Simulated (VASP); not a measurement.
# Cu3Rh (I4/mmm) in VASP: notebook

The runs below take Cu3Rh through single point, with PBEsol, LDA.

Program: VASP 6.6.1. These are calculated values, not measurements. Logs are shortened: lines on timing, memory, paths and dates and some standing lists are left out, and cuts for length are marked.

## Step 1: The cell of the first run

The structure is tetragonal, space group I4/mmm (No. 139). The conventional cell has a = 3.675 Å, b = 3.675 Å, c = 7.201 Å, α = 90.00°, β = 90.00°, γ = 90.00°. Within 3.4 Å of Rh (site symmetry 4/mmm) lie 12 Cu at 2.57 to 2.60 Å. Cu (site symmetry 4/mmm) has 8 Cu at 2.57 Å and 4 Rh at 2.60 Å within 3.4 Å. Cu (site symmetry -4m2) has 4 Rh at 2.57 Å and 8 Cu at 2.57 to 2.60 Å within 3.4 Å.

## Step 2: Single point, PBEsol

INCAR

```
ALGO = Fast
EDIFF = 1E-6
ENCUT = 520
GGA = PS
ISIF = 2
ISMEAR = -1
LASPH = True
LCHARG = False
LREAL = False
LWAVE = False
NBANDS = 32
NELM = 100
PREC = Accurate
SIGMA = 0.05
```

KPOINTS

```
k-points
0
Gamma
  10 10 10
```

POSCAR

```
Cu3Rh
1.0
   -1.8373872000      1.8373872000      3.6006280000
    1.8373872000     -1.8373872000      3.6006280000
    1.8373872000      1.8373872000     -3.6006280000
Rh Cu
1 3
Direct
    0.0000000000      0.0000000000      0.0000000000
    0.5000000000      0.5000000000      0.0000000000
    0.2500000000      0.7500000000      0.5000000000
    0.7500000000      0.2500000000      0.5000000000
```

Potentials or basis: VASP PAW PBE potentials, release 64 (Rh_pv, Cu).

On the command line:

```
$ cat potpaw_PBE.64/Rh_pv/POTCAR potpaw_PBE.64/Cu/POTCAR > POTCAR
$ mpirun -np 1 vasp_std > vasp.out
```

OUTCAR:

```text
EDIFF = 1E-6
   ENCUT = 520
   GGA = PS
   ISIF = 2
   ISMEAR = -1
   LASPH = True
   LREAL = False
   NELM = 100
   PREC = Accurate

 ion  position               nearest neighbor table
   1  0.000  0.000  0.000-   4 2.57   3 2.57   3 2.57   4 2.57   3 2.57   4 2.57   4 2.57   3 2.57
                             2 2.60   2 2.60   2 2.60   2 2.60
   2  0.500  0.500  0.000-   3 2.57   4 2.57   3 2.57   4 2.57   3 2.57   4 2.57   3 2.57   4 2.57
                             1 2.60   1 2.60   1 2.60   1 2.60
   3  0.250  0.750  0.500-   1 2.57   2 2.57   1 2.57   2 2.57   1 2.57   2 2.57   1 2.57   2 2.57
                             4 2.60   4 2.60   4 2.60   4 2.60
   4  0.750  0.250  0.500-   2 2.57   1 2.57   1 2.57   2 2.57   1 2.57   2 2.57   2 2.57   1 2.57
                             3 2.60   3 2.60   3 2.60   3 2.60

  LATTYP: Found a body centered tetragonal cell.
 ALAT       =     3.6747744000
 C/A-ratio  =     1.9596457404

  Lattice vectors:

 A1 = (  -1.8373872000,   1.8373872000,   3.6006280000)
 A2 = (   1.8373872000,  -1.8373872000,   3.6006280000)
 A3 = (   1.8373872000,   1.8373872000,  -3.6006280000)

Analysis of symmetry for initial positions (statically):
=====================================================================
 Subroutine PRICEL returns:
 Original cell was already a primitive cell.

 Routine SETGRP: Setting up the symmetry group for a
 body centered tetragonal supercell.

 Subroutine GETGRP returns: Found 16 space group operations
 (whereof 16 operations were pure point group operations)
 out of a pool of 16 trial point group operations.

The static configuration has the point symmetry D_4h.

Analysis of symmetry for dynamics (positions and initial velocities):
=====================================================================
 Subroutine PRICEL returns:
 Original cell was already a primitive cell.

 Routine SETGRP: Setting up the symmetry group for a
 body centered tetragonal supercell.

 Subroutine GETGRP returns: Found 16 space group operations
 (whereof 16 operations were pure point group operations)
 out of a pool of 16 trial point group operations.

The dynamic configuration has the point symmetry D_4h.

 Subroutine INISYM returns: Found 16 space group operations
 (whereof 16 operations are pure point group operations),
 and found     1 'primitive' translations

----------------------------------------------------------------------------------------

                                     Primitive cell

  volume of cell :      48.6228

  direct lattice vectors                    reciprocal lattice vectors
    -1.837387200  1.837387200  3.600628000     0.000000000  0.272125549  0.138864665
     1.837387200 -1.837387200  3.600628000     0.272125549  0.000000000  0.138864665
     1.837387200  1.837387200 -3.600628000     0.272125549  0.272125549  0.000000000

  length of vectors
     4.440327177  4.440327177  4.440327177     0.305508935  0.305508935  0.384843642

  position of ions in fractional coordinates (direct lattice)
     0.000000000  0.000000000  0.000000000
     0.500000000  0.500000000  0.000000000
     0.250000000  0.750000000  0.500000000
     0.750000000  0.250000000  0.500000000

  ion indices of the primitive-cell ions
   primitive index   ion index
                 1           1
                 2           2
                 3           3
                 4           4

----------------------------------------------------------------------------------------

 KPOINTS: k-points

Automatic generation of k-mesh.
 Grid dimensions read from file:
 generate k-points for:   10   10   10

 Generating k-lattice:

  Cartesian coordinates                     Fractional coordinates (reciprocal lattice)
     0.000000000  0.027212555  0.013886466     0.100000000  0.000000000  0.000000000
     0.027212555  0.000000000  0.013886466     0.000000000  0.100000000  0.000000000
     0.027212555  0.027212555  0.000000000     0.000000000  0.000000000  0.100000000

  Length of vectors
     0.030550894  0.030550894  0.038484364

  Shift w.r.t. Gamma in fractional coordinates (k-lattice)
     0.000000000  0.000000000  0.000000000

 Subroutine IBZKPT returns following result:
 ===========================================

 Found    102 irreducible k-points:

 Following reciprocal coordinates:
            Coordinates               Weight
  0.000000  0.000000  0.000000      1.000000
  0.100000  0.000000 -0.000000      8.000000
  0.200000  0.000000 -0.000000      8.000000
  0.300000  0.000000  0.000000      8.000000
  0.400000  0.000000 -0.000000      8.000000
  0.500000  0.000000 -0.000000      4.000000
[... 16 lines left out ...]
  0.300000  0.300000 -0.000000      8.000000
  0.400000  0.300000 -0.000000     16.000000
 [... further k-points ...]
   k-points           NKPTS =    102   k-points in BZ     NKDIM =    102   number of bands    NBANDS=     32
   number of dos      NEDOS =    301   number of ions     NIONS =      4
   total plane-waves  NPLWV =  46656
   dimension x,y,z NGX =    36 NGY =   36 NGZ =   36
   dimension x,y,z NGXF=    72 NGYF=   72 NGZF=   72
   ions per type =               1   3
   NGX,Y,Z   is equivalent  to a cutoff of  13.48, 13.48, 13.48 a.u.
   NGXF,Y,Z  is equivalent  to a cutoff of  26.96, 26.96, 26.96 a.u.
 SYSTEM =  unknown system
   PREC   = accura    normal or accurate (medium, high low for compatibility)
   ISTART =      0    job   : 0-new  1-cont  2-samecut
   ICHARG =      2    charge: 1-file 2-atom 10-const
   ISPIN  =      1    spin polarized calculation?
   LNONCOLLINEAR =      F non collinear calculations
   LSORBIT =      F    spin-orbit coupling
   LASPH  =      T    aspherical Exc in radial PAW
   ENCUT  =  520.0 eV  38.22 Ry    6.18 a.u.   8.26  8.26  8.26*2*pi/ulx,y,z
   NELM   =    100;   NELMIN=  2; NELMDL= -5     # of ELM steps
   EDIFF  = 0.1E-05   stopping-criterion for ELM
   LREAL  =      F    real-space projection
   EDIFFG = 0.1E-04   stopping-criterion for IOM
   NSW    =      0    number of steps for IOM
   IBRION =     -1    ionic relax: 0-MD 1-quasi-New 2-CG
   NFREE  =      0    steps in history (QN), initial steepest desc. (CG)
   ISIF   =      2    stress and relaxation
   ISYM   =      2    0-nonsym 1-usesym 2-fastsym
   POTIM  = 0.5000    time-step for ionic-motion
   TEBEG  =    0.0;   TEEND  =   0.0 temperature during run
   PSTRESS=    0.0 pullay stress
   NELECT =      48.0000    total number of electrons
   NUPDOWN=      -1.0000    fix difference up-down
   EMIN   =  10.00;   EMAX   =-10.00  energy-range for DOS
   EFERMI =   0.00;   METHOD = LEGACY
   ISMEAR =    -1;   SIGMA  =   0.05  broadening in eV -4-tet -1-fermi 0-gaus
   EFERMI_NEDOS =   21; number of points for ismear=-14 and -15
   IALGO  =     68    algorithm
   IMIX   =      4    mixing-type and parameters
     AMIX     =   0.40;   BMIX     =  1.00
     AMIX_MAG =   1.60;   BMIX_MAG =  1.00
  volume/ion in A,a.u.               =      12.16        82.03
  Fermi-wavevector in a.u.,A,eV,Ry     =   1.630079  3.080403 36.152832  2.657158
  Thomas-Fermi vector in A             =   2.722440
   LORBIT       =      0    0 simple, 1 ext, 2 COOP (PROOUT), +10 PAW based schemes
   GGA     = PS    functional components
   LHFCALC =     F    Hartree Fock is set to
   AEXX    =    0.0000 exact exchange contribution
   IVDW    =     0    specifies the selected vdW correction
   LEPSILON=     F    determine dielectric tensor
   LRPA    =     F    only Hartree local field effects (RPA)
 non-spin polarized calculation
 RMM-DIIS sequential band-by-band and
  energy-cutoff  :      520.00
  volume of cell :       48.62
 maximum number of plane-waves:      1334
 NGX is ok and might be reduce to    36
   NGX = 17   NGY = 17   NGZ = 17

 number of electron      47.9999983 magnetization

 Free energy of the ion-electron system (eV)
  ---------------------------------------------------
  ext. energy  EPLUGINS =         0.00000000
  ---------------------------------------------------
  free energy    TOTEN  =       -20.82799444 eV

  energy without entropy =      -20.80464608  energy(sigma->0) =      -20.81632026

 E-fermi :   8.4000     XC(G=0): -13.3301

 val. band max:        8.3986552290   @ k =  -0.2000  -0.2000   0.1000
 cond. band min:       8.4092646582   @ k =   0.4000   0.2000   0.1000
 fundamental gap:      0.0106094292
 Fermi energy:         8.3999737845

 k-point     1 :       0.0000    0.0000    0.0000
  band No.  band energies     occupation
      1     -37.3406      2.00000
      2     -37.3406      2.00000
      3     -37.1925      2.00000
      4      -0.3828      2.00000
      5       3.4911      2.00000
      6       3.9685      2.00000
[... 24 lines left out ...]
     31      17.3698      0.00000
     32      17.7726      0.00000

 k-point     2 :       0.1000    0.0000   -0.0000
  band No.  band energies     occupation
      1     -37.3418      2.00000
      2     -37.3406      2.00000
      3     -37.1926      2.00000
      4      -0.2264      2.00000
      5       3.5600      2.00000
      6       4.0213      2.00000
[... 24 lines left out ...]
     31      18.0444      0.00000
     32      18.7740      0.00000

 k-point     3 :       0.2000    0.0000   -0.0000
  band No.  band energies     occupation
      1     -37.3450      2.00000
      2     -37.3405      2.00000
      3     -37.1927      2.00000
      4       0.2320      2.00000
      5       3.7536      2.00000
      6       4.1767      2.00000
[... 24 lines left out ...]
     31      18.6017      0.00000
     32      19.3757      0.00000

 k-point     4 :       0.3000    0.0000    0.0000
  band No.  band energies     occupation
      1     -37.3490      2.00000
      2     -37.3405      2.00000
      3     -37.1928      2.00000
      4       0.9564      2.00000
      5       4.0300      2.00000
      6       4.1408      2.00000
[... 654 lines left out ...]
     31      18.0812      0.00000
     32      20.8229      0.00000

 k-point    23 :       0.3000    0.3000   -0.0000
  band No.  band energies     occupation
      1     -37.3484      2.00000
      2     -37.3479      2.00000
      3     -37.1928      2.00000
      4       2.3493      2.00000
      5       3.8252      2.00000
      6       3.8876      2.00000
[... 24 lines left out ...]
     31      19.9069      0.00000
     32      22.4280      0.00000

 k-point    24 :       0.4000    0.3000   -0.0000
  band No.  band energies     occupation
      1     -37.3511      2.00000
      2     -37.3478      2.00000
      3     -37.1925      2.00000
      4       2.8603      2.00000
      5       3.5308      2.00000
      6       3.8947      2.00000
[... 24 lines left out ...]
     31      18.7394      0.00000
     32      22.5895      0.00000

 [... further k-points ...]
[... 5 lines left out ...]
  --------------------------------------------------------------------------------------
  -------------------------------------------------------------------------------------
  Total       -0.5626910     -0.5626910     -0.6955993      0.0000000      0.0000000      0.0000000
  in kB      -18.5413333    -18.5413333    -22.9208187      0.0000000      0.0000000      0.0000000
  external PRESSURE =     -20.0011618 kB  Pullay stress =       0.0000000 kB

 VOLUME and BASIS-vectors are now :
 -----------------------------------------------------------------------------
  energy-cutoff  :      520.00
  volume of cell :       48.62
      direct lattice vectors                 reciprocal lattice vectors
    -1.837387200  1.837387200  3.600628000     0.000000000  0.272125549  0.138864665
     1.837387200 -1.837387200  3.600628000     0.272125549  0.000000000  0.138864665
     1.837387200  1.837387200 -3.600628000     0.272125549  0.272125549  0.000000000

 POSITION                                       TOTAL-FORCE (eV/Angst)
 -----------------------------------------------------------------------------------
      0.00000      0.00000      0.00000         0.000000     -0.000000      0.000000
      0.00000      0.00000      3.60063         0.000000     -0.000000      0.000000
      1.83739      0.00000      1.80031         0.000000      0.000000      0.000000
      0.00000      1.83739      1.80031        -0.000000     -0.000000     -0.000000
 -----------------------------------------------------------------------------------
    total drift:                               -0.000000      0.000000      0.000000

  FREE ENERGIE OF THE ION-ELECTRON SYSTEM (eV)
  ---------------------------------------------------
  free  energy   TOTEN  =       -20.8279944448 eV

  energy  without entropy=      -20.8046460801  energy(sigma->0) =      -20.81632026
```

Wall time 4.5 min (1 thread of AMD EPYC 7R43 (Zen 3), shared host); peak memory 0.27 GiB.

What came out:

```yaml
Free_energy: -20.8280 eV
Pressure: -2.0 GPa
Band_gap_on_the_k_mesh: zero (band 24 reaches 8.64 eV, above the bottom of band 25 at 8.33 eV)
```

Levels at points of the mesh, in eV from the Fermi level:
```
           k point  band 20  band 21  band 22  band 23  band 24  band 25  band 26  band 27  band 28  band 29
(0.00, 0.00, 0.00)    -0.76    -0.70    -0.54    -0.54     0.24     2.47     7.16     7.16     7.83     7.83
(0.50, 0.00, 0.00)    -1.55    -1.41    -1.26    -0.74    -0.30     0.16     3.16     4.85     7.97     8.79
(0.50, 0.50, 0.00)    -0.88    -0.55    -0.48    -0.40    -0.35    -0.07    -0.03     1.89     5.69     5.82
(0.50, 0.50, 0.50)    -1.30    -0.49    -0.07    -0.06    -0.06     0.17     2.04     2.04     8.69     8.91
```

Caveat: the PAW data sets were made with another functional, which shifts forces and pressure a little.

## Step 3: Single point, LDA

INCAR

```
PREC = Accurate
ENCUT = 520
EDIFF = 1E-6
ISMEAR = -1
SIGMA = 0.05
LREAL = F
LASPH = T
NELM = 100
ALGO = Fast
ISIF = 2
LWAVE = F
LCHARG = T
GGA = CA
LELF = T
LVHAR = T
NBANDS = 32
```

KPOINTS

```
Automatic mesh
0
Gamma
  10 10 10
```

POSCAR is that of step 2.

Potentials or basis: VASP PAW LDA potentials, release 64 (Rh_pv, Cu).

On the command line:

```
$ cat potpaw_LDA.64/Rh_pv/POTCAR potpaw_LDA.64/Cu/POTCAR > POTCAR
$ mpirun -np 1 vasp_std > vasp.out
```

Wall time 4.8 min (1 thread of AMD EPYC 7R43 (Zen 3), shared host); peak memory 0.24 GiB.

It converged, with:

- Free energy: -22.5085 eV
- Pressure: -7.7 GPa
- Band gap on the k mesh: zero (band 24 reaches 8.58 eV, above the bottom of band 25 at 8.29 eV)

Stress tensor (GPa, compression positive):
```
-7.54  0.00  0.00
 0.00 -7.54  0.00
 0.00  0.00 -8.04
```

Levels at points of the mesh, in eV from the Fermi level:
| k point | band 20 | band 21 | band 22 | band 23 | band 24 | band 25 | band 26 | band 27 | band 28 | band 29 |
| --- | --- | --- | --- | --- | --- | --- | --- | --- | --- | --- |
| (0.00, 0.00, 0.00) | -0.77 | -0.71 | -0.56 | -0.56 | 0.24 | 2.49 | 7.18 | 7.18 | 7.85 | 7.85 |
| (0.50, 0.00, 0.00) | -1.60 | -1.42 | -1.29 | -0.73 | -0.30 | 0.16 | 3.16 | 4.87 | 7.99 | 8.81 |
| (0.50, 0.50, 0.00) | -0.90 | -0.57 | -0.42 | -0.40 | -0.36 | -0.04 | -0.02 | 1.90 | 5.67 | 5.81 |
| (0.50, 0.50, 0.50) | -1.34 | -0.50 | -0.07 | -0.06 | -0.06 | 0.16 | 2.07 | 2.07 | 8.72 | 8.89 |
